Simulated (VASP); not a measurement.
A run of VASP 6.6.1:

File INCAR:

```
PREC     = Accurate       # precision mode
ENCUT    = 520            # plane-wave cutoff, eV
EDIFF    = 1E-6           # SCF threshold, eV
ISMEAR   = 0              # smearing method
SIGMA    = 0.05           # smearing width, eV
LREAL    = False          # projectors in reciprocal space
LASPH    = True           # aspherical terms in the spheres
NELM     = 100            # most SCF steps
ALGO     = Normal         # electronic algorithm
ISIF     = 2              # what is computed and relaxed
LWAVE    = False          # write WAVECAR
LCHARG   = False          # write CHGCAR
GGA      = PS             # functional
NBANDS   = 11             # bands
```

Contents of KPOINTS:

```
regular mesh
0
Gamma
  12 12 12
```

POSCAR

```
HCl
1.0
   -0.0187370462      3.7474092391      3.7593685349
    1.5331605381     -0.0076658027      3.7593685349
    1.5144234919      3.7397434364      0.0000000000
H Cl
1 1
Direct
    0.0000000000      0.0000000000      0.0000000000
    0.5000000000      0.5000000000      0.5000000000
```

Potentials or basis: VASP PAW PBE potentials, release 64 (H, Cl).

Launch:

```bash
$ cat potpaw_PBE.64/H/POTCAR potpaw_PBE.64/Cl/POTCAR > POTCAR
$ mpirun -np 1 vasp_std > vasp.out
```

Hardware: 1 thread of Intel(R) Xeon(R) 6975P-C (Granite Rapids), on a shared host.

Problem. How long does it take, and how much memory?

Solution. It took 110 s on 1 thread of Intel(R) Xeon(R) 6975P-C (Granite Rapids), with other jobs on the host, peak memory 0.32 GiB. Counts: scf iterations 11, k points 476.
